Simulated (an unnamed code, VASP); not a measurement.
# Cross-check of CoO between VASP and the unnamed code, part 2 of 3

Wanted: the spread between two codes on one cell, functional and k mesh.  The cell comes out of the VASP series on this material, whose earlier steps may have relaxed, scaled or displaced it; both programs get it as it stands.

VASP 6.6.1 and the unnamed code.

So far: Set-up; the unnamed code: relaxation of cell and atoms, PBEsol.

## (3) VASP: relaxation of cell and atoms, PBEsol

Level of this step: PBEsol, spin-polarised from an antiferromagnetic start; plane waves and PAW (Co, O) (VASP).

The same cell, functional, mesh and smearing now go to VASP, with its own data sets and cutoff.

Lines of VASP's logs that name or quote its potential files are left out.

Contents of INCAR:

```
SYSTEM = CoO
PREC = Accurate
ENCUT = 520
EDIFF = 1E-06
NELM = 100
ISMEAR = 0
SIGMA = 0.05
LREAL = .FALSE.
ALGO = Normal
GGA = PS
NBANDS = 23
ISPIN = 2
MAGMOM = 2 -2 0 0
LASPH = .TRUE.
LMAXMIX = 4
LORBIT = 11
LWAVE = .FALSE.
LCHARG = .FALSE.
KPAR = 8
IBRION = 2
NSW = 50
ISIF = 3
EDIFFG = -0.006
```

Contents of POSCAR:

```
CoO
1.0
    0.0000000000      1.9406745582      1.9406745582
    1.9406745582      0.0000000000      1.9406745582
    4.3652752119      4.3652752119     -0.4839260955
Co O
2 2
Direct
    0.0000000000      0.0000000000      0.0000000000
    0.0000000000      0.0000000000      0.5000000000
    0.5000000000      0.5000000000      0.2500000000
    0.5000000000      0.5000000000      0.7500000000
```

Contents of KPOINTS:

```
Automatic mesh
0
Gamma
14 14 14
0 0 0
```

PAW data sets: Co and O (PBE family, release 64).

On the command line:

```bash
$ mpirun -np 8 vasp_std
```

Numbers of over 12 decimals in the logs are rounded to 6 here.

The log of the run:

```text
[banner, memory and clock lines left out]
running    8 mpi-ranks, on    1 nodes
 distrk:  each k-point on    1 cores,    8 groups
 distr:  one band on    1 cores,    1 groups

 POSCAR found type information on POSCAR CoO
 POSCAR found :  2 types and       4 ions
|                                                                             |
|           W    W    AA    RRRRR   N    N  II  N    N   GGGG   !!!           |
|           W    W   A  A   R    R  NN   N  II  NN   N  G    G  !!!           |
|           W    W  A    A  R    R  N N  N  II  N N  N  G       !!!           |
|           W WW W  AAAAAA  RRRRR   N  N N  II  N  N N  G  GGG   !            |
|           WW  WW  A    A  R   R   N   NN  II  N   NN  G    G                |
|           W    W  A    A  R    R  N    N  II  N    N   GGGG   !!!           |
|                                                                             |
|     For optimal performance we recommend to set                             |
|       NCORE = 2 up to number-of-cores-per-socket                            |
|     NCORE specifies how many cores store one orbital (NPAR=cpu/NCORE).      |
|     This setting can greatly improve the performance of VASP for DFT.       |
|     The default, NCORE=1 might be grossly inefficient on modern             |
|     multi-core architectures or massively parallel machines. Do your        |
|     Unfortunately you need to use the default for GW and RPA                |
|     calculations (for HF NCORE is supported but not extensively tested      |
|     yet).                                                                   |
|                                                                             |

|                                                                             |
|               ----> ADVICE to this user running VASP <----                  |
|                                                                             |
|     You enforced a specific xc type in the INCAR file but a different       |
|     [... a line on the potential file left out ...]
|     I HOPE YOU KNOW WHAT YOU ARE DOING!                                     |
|                                                                             |

 LDA part: xc-table for (Slater+PW92), standard interpolation
 POSCAR, INCAR and KPOINTS ok, starting setup
 FFT: planning ... GRIDC
 FFT: planning ... GRID_SOFT
 FFT: planning ... GRID
 WAVECAR not read
 entering main loop
       N       E                     dE             d eps       ncg     rms          rms(c)
DAV:   1     0.235189189402E+03    0.23519E+03   -0.14187E+04 27216   0.164E+03
DAV:   2    -0.969589733462E+01   -0.24489E+03   -0.22271E+03 27665   0.353E+02
DAV:   3    -0.325272022854E+02   -0.22831E+02   -0.21787E+02 31340   0.125E+02
DAV:   4    -0.330324877463E+02   -0.50529E+00   -0.50385E+00 30159   0.193E+01
DAV:   5    -0.330492444031E+02   -0.16757E-01   -0.16754E-01 35919   0.329E+00    0.234E+01
DAV:   6    -0.303392026392E+02    0.27100E+01   -0.29374E+01 36623   0.960E+01    0.245E+01
DAV:   7    -0.285743867392E+02    0.17648E+01   -0.15099E+01 32538   0.751E+01    0.112E+01
DAV:   8    -0.285769263118E+02   -0.25396E-02   -0.12844E+00 36281   0.130E+01    0.596E+00
DAV:   9    -0.285332163932E+02    0.43710E-01   -0.23599E-01 44773   0.117E+01    0.214E+00
DAV:  10    -0.285348343464E+02   -0.16180E-02   -0.99972E-02 35903   0.647E+00    0.691E-01
DAV:  11    -0.285316862253E+02    0.31481E-02   -0.20277E-02 40759   0.216E+00    0.124E-01
DAV:  12    -0.285319148555E+02   -0.22863E-03   -0.28772E-03 30975   0.454E-01    0.961E-02
DAV:  13    -0.285319175133E+02   -0.26578E-05   -0.24691E-04 37648   0.294E-01    0.400E-02
DAV:  14    -0.285319056273E+02    0.11886E-04   -0.31991E-05 38510   0.690E-02    0.190E-02
DAV:  15    -0.285319055505E+02    0.76828E-07   -0.11306E-05 33196   0.261E-02    0.943E-03
DAV:  16    -0.285319051660E+02    0.38455E-06   -0.58586E-07 16183   0.170E-02
   1 F= -.28531905E+02 E0= -.28529149E+02  d E =-.285319E+02  mag=     0.0000
 curvature:   0.00 expect dE= 0.000E+00 dE for cont linesearch  0.000E+00
 trial: gam= 0.00000 g(F)=  0.140E-58 g(S)=  0.220E-02 ort = 0.000E+00 (trialstep = 0.100E+01)
 search vector abs. value=  0.220E-02
 bond charge predicted
       N       E                     dE             d eps       ncg     rms          rms(c)
DAV:   1    -0.285480281776E+02   -0.16123E-01   -0.32612E-01 29048   0.729E+00    0.969E-01
DAV:   2    -0.285336041793E+02    0.14424E-01   -0.41661E-02 33550   0.314E+00    0.630E-01
DAV:   3    -0.285325954032E+02    0.10088E-02   -0.33318E-03 37761   0.997E-01    0.377E-01
DAV:   4    -0.285322118634E+02    0.38354E-03   -0.73666E-04 37660   0.515E-01    0.130E-01
DAV:   5    -0.285320608182E+02    0.15105E-03   -0.19086E-04 41477   0.180E-01    0.429E-02
DAV:   6    -0.285320488789E+02    0.11939E-04   -0.63716E-05 33796   0.169E-01    0.208E-02
DAV:   7    -0.285320486087E+02    0.27013E-06   -0.10022E-05 37817   0.409E-02    0.942E-03
DAV:   8    -0.285320484439E+02    0.16488E-06   -0.68596E-07 16006   0.172E-02
   2 F= -.28532048E+02 E0= -.28529252E+02  d E =-.143278E-03  mag=    -0.0000
 trial-energy change:   -0.000143  1 .order   -0.000088   -0.002205    0.002028
 step:   0.5402(harm=  0.5208)  dis= 0.00000  next Energy=   -28.532509 (dE=-0.604E-03)
 bond charge predicted
       N       E                     dE             d eps       ncg     rms          rms(c)
DAV:   1    -0.285358672059E+02   -0.38186E-02   -0.68527E-02 28541   0.333E+00    0.447E-01
DAV:   2    -0.285328118180E+02    0.30554E-02   -0.88402E-03 33734   0.143E+00    0.287E-01
DAV:   3    -0.285326050532E+02    0.20676E-03   -0.71027E-04 37734   0.456E-01    0.174E-01
DAV:   4    -0.285325243983E+02    0.80655E-04   -0.15267E-04 37578   0.235E-01    0.593E-02
DAV:   5    -0.285324941813E+02    0.30217E-04   -0.39744E-05 41777   0.834E-02    0.197E-02
DAV:   6    -0.285324916773E+02    0.25040E-05   -0.13523E-05 33718   0.779E-02    0.963E-03
DAV:   7    -0.285324915837E+02    0.93604E-07   -0.17066E-06 19493   0.186E-02
   3 F= -.28532492E+02 E0= -.28529714E+02  d E =-.586418E-03  mag=    -0.0000
 curvature:  -0.26 expect dE=-0.242E-05 dE for cont linesearch -0.142E-07
 trial: gam= 0.00921 g(F)=  0.945E-59 g(S)=  0.933E-05 ort =-0.110E-04 (trialstep = 0.908E+00)
 search vector abs. value=  0.931E-05
 reached required accuracy - stopping structural energy minimisation
```

Hardware: 8 MPI ranks of AMD EPYC 7R43 (Zen 3), shared host.

Parts of OUTCAR (step 3):

```text
ion  position               nearest neighbor table
   1  0.000  0.000  0.000-   4 2.07   3 2.07   4 2.07   3 2.07   4 2.07   3 2.07   2 3.10   2 3.10
                             2 3.10   2 3.10   2 3.10   2 3.10
   2  0.000  0.000  0.500-   3 2.07   4 2.07   4 2.07   3 2.07   4 2.07   3 2.07   1 3.10   1 3.10
                             1 3.10   1 3.10   1 3.10   1 3.10
   3  0.500  0.500  0.250-   1 2.07   2 2.07   2 2.07   1 2.07   2 2.07   1 2.07
   4  0.500  0.500  0.750-   2 2.07   1 2.07   2 2.07   1 2.07   2 2.07   1 2.07

  LATTYP: Found a trigonal (rhomboedric) cell.
 ALAT       =     5.5509462559
 COS(alpha) =     0.8777718102

 Subroutine GETGRP returns: Found 12 space group operations
 (whereof 12 operations were pure point group operations)

The static configuration has the point symmetry D_3d.

 Found    288 irreducible k-points:

   k-points           NKPTS =    288   k-points in BZ     NKDIM =    288   number of bands    NBANDS=     23

   dimension x,y,z NGX =    20 NGY =   20 NGZ =   48
   dimension x,y,z NGXF=    40 NGYF=   40 NGZF=   96

   ENCUT  =  520.0 eV  38.22 Ry    6.18 a.u.   5.10  5.10 11.51*2*pi/ulx,y,z

   NELECT =      30.0000    total number of electrons

 k-points in reciprocal lattice and weights: Automatic mesh
   0.00000000  0.00000000  0.00000000       0.000
   0.07142857  0.00000000 -0.00000000       0.002
   0.14285714  0.00000000  0.00000000       0.002
   0.21428571  0.00000000 -0.00000000       0.002
   0.28571429  0.00000000 -0.00000000       0.002
   0.35714286  0.00000000 -0.00000000       0.002
   0.42857143  0.00000000 -0.00000000       0.002
   0.50000000  0.00000000  0.00000000       0.001
   0.07142857  0.07142857 -0.00000000       0.002
[...]
0.00000000  0.00000000  0.50000000       0.000
   0.50000000  0.00000000  0.50000000       0.001

 average (electrostatic) potential at core
       1 -79.6655       2 -79.6655       3 -67.1751       4 -67.1751

 E-fermi :   9.1695

 spin component 1
 k-point     1 :       0.0000    0.0000    0.0000
  band No.  band energies     occupation
    ...
     12       7.0990      1.00000
     13       7.0990      1.00000
     14       8.1620      1.00000
     15       8.5339      1.00000
     16       8.5339      1.00000
     17      10.7646      0.00000
     18      10.7646      0.00000
     19      11.0301      0.00000
     20      15.9377      0.00000
     21      17.8202      0.00000
    ...

 k-point     2 :       0.0714    0.0000   -0.0000
  band No.  band energies     occupation
    ...
     12       7.2830      1.00000
     13       7.3863      1.00000
     14       8.1766      1.00000
     15       8.5391      1.00000
     16       8.6170      1.00000
     17      10.6357      0.00000
     18      10.6919      0.00000
     19      11.4046      0.00000
     20      16.2607      0.00000
     21      17.8023      0.00000
    ...

 k-point     3 :       0.1429    0.0000    0.0000
  band No.  band energies     occupation
    ...
     12       7.6241      1.00000
     13       7.7479      1.00000
     14       8.1707      1.00000
     15       8.5885      1.00000
     16       8.8441      1.00000
     17      10.4093      0.00000
     18      10.5227      0.00000
     19      12.2457      0.00000
     20      16.8167      0.00000
     21      18.0110      0.00000
    ...

 k-point     4 :       0.2143    0.0000   -0.0000
  band No.  band energies     occupation
    ...
     12       7.8726      1.00000
     13       7.9555      1.00000
     14       8.0631      1.00000
     15       8.7312      1.00000
     16       9.0874      0.98985
     17      10.3710      0.00000
     18      10.4091      0.00000
     19      13.1506      0.00000
     20      16.8203      0.00000
     21      18.9789      0.00000
    ...

 k-point     5 :       0.2857    0.0000   -0.0000
  band No.  band energies     occupation
    ...
     11       7.0522      1.00000
     12       7.8782      1.00000
     13       7.9666      1.00000
     14       8.0127      1.00000
     15       8.9060      1.00000
     16       9.2156      0.09611
     17      10.5092      0.00000
     18      10.6247      0.00000
     19      13.8420      0.00000
     20      16.5753      0.00000
    ...

 k-point     6 :       0.3571    0.0000   -0.0000
  band No.  band energies     occupation
    ...
     11       7.1946      1.00000
     12       7.7364      1.00000
     13       7.7847      1.00000
     14       8.0669      1.00000
     15       9.1573      0.63454
     16       9.3118      0.00003
     17      10.7411      0.00000
     18      10.9945      0.00000
     19      14.1236      0.00000
     20      16.3367      0.00000
    ...

  Total        0.0006547      0.0006547      0.0006547     -0.0113430      0.0113430      0.0113430
  in kB        0.0300791      0.0300791      0.0300791     -0.5211759      0.5211759      0.5211759
  external PRESSURE =       0.0300791 kB  Pullay stress =       0.0000000 kB

  energy-cutoff  :      520.00
  volume of cell :       34.87
      direct lattice vectors                 reciprocal lattice vectors
     0.000000000  1.943515822  1.943515822    -0.243725814  0.270805629  0.243725814
     1.943515822  0.000000000  1.943515822     0.270805629 -0.243725814  0.243725814
     4.372893814  4.372893814 -0.485862171     0.108323000  0.108323000 -0.108323000

 POSITION                                       TOTAL-FORCE (eV/Angst)
 -----------------------------------------------------------------------------------
      0.00000      0.00000      0.00000        -0.000000     -0.000000     -0.000000
      2.18645      2.18645     -0.24293        -0.000000      0.000000     -0.000000
      2.06498      2.06498      1.82205        -0.000000     -0.000000      0.000000
      4.25143      4.25143      1.57912         0.000000      0.000000      0.000000
 -----------------------------------------------------------------------------------
    total drift:                                0.000000      0.000000     -0.000000

  FREE ENERGIE OF THE ION-ELECTRON SYSTEM (eV)
  ---------------------------------------------------
  free  energy   TOTEN  =       -28.5324915837 eV

  energy  without entropy=      -28.5269361452  energy(sigma->0) =      -28.52971386

 reached required accuracy - stopping structural energy minimisation

 total charge
# of ion       s       p       d       tot
------------------------------------------
    1        0.331   0.430   7.236   7.997
    2        0.331   0.430   7.236   7.997
    3        1.561   3.416   0.000   4.978
    4        1.561   3.416   0.000   4.978
--------------------------------------------------
tot          3.784   7.694  14.472  25.950

 magnetization (x)
# of ion       s       p       d       tot
------------------------------------------
    1       -0.004  -0.015   2.311   2.292
    2        0.004   0.015  -2.311  -2.292
    3        0.000   0.000   0.000   0.000
    4        0.000   0.000   0.000   0.000
--------------------------------------------------
tot          0.000   0.000   0.000   0.000

[... 1 further part left out ...]
```

CONTCAR:

```
CoO
   1.00000000000000
     0.0000000000000000    1.9435158219521349    1.9435158219521349
     1.9435158219521349    0.0000000000000000    1.9435158219521349
     4.3728938144399487    4.3728938144399487   -0.4858621705356786
  Co              O
     2     2
Direct
     0.0000000000000000    0.0000000000000000    0.0000000000000000
     0.0000000000000000    0.0000000000000000    0.5000000000000000
     0.5000000000000000    0.5000000000000000    0.2500000000000000
     0.5000000000000000    0.5000000000000000    0.7500000000000000
```

The magnetic state follows from one typed start and may not be the lowest. The PAW data sets were made with PBE, which is usual practice but a small mismatch for other functionals. Oxides and halides of Co are often magnetic insulators, and a metal at this level, without U or exact exchange, may be an artefact. The run keeps the 12 symmetry operations of its start, so it cannot find a distortion of lower symmetry.

## (4) Differences

Known differences besides the PAW data sets themselves: both relaxations stop at a tolerance, which leaves soft axes loose, and VASP keeps its plane-wave basis; the data sets hold 46 valence electrons in the unnamed code (default PAW (the set named soft_2) files) and 30 in VASP; the cutoff is 420 eV in the unnamed code and 520 eV in VASP; the unnamed code makes its cores anew for this functional, VASP keeps those of its PBE data sets; the unnamed code adds a Pulay correction to the stress that steers its cell, VASP none; site moments are counted in spheres of each program's own size. Total energies have different zeros and are not compared.

Both answers:

```tsv
quantity	unnamed code	VASP	difference
volume (Å³)	34.92	34.87	+0.14 %
edge a after relaxation, in the typed setting (Å)	2.747	2.748	-0.04 %
edge c after relaxation, in the typed setting (Å)	6.213	6.203	+0.16 %
moment on Co1 (μB)	2.27	2.29	-0.02
moment on Co2 (μB)	-2.27	-2.29	+0.02
```

The walks stopped with 0.01 GPa left in the unnamed code and 0.00 GPa in VASP; each walk ends within a tolerance, so the volume difference is uncertain by about these residues over the bulk modulus, most in soft cells.

[end of part 2 of 3]

[Lines on the potential files, build, host, timing and source positions are cut from VASP's logs without a mark.]

[Logs are printed without paths, hosts, clocks, repeated set-up lines and the standing remarks that a program may print on its own settings, such as how far it seeks lower states.]

[Hosts, paths, dates, database ids (printed as entryN), source tags and the programs' standing remarks are cut or masked in the printed files.]
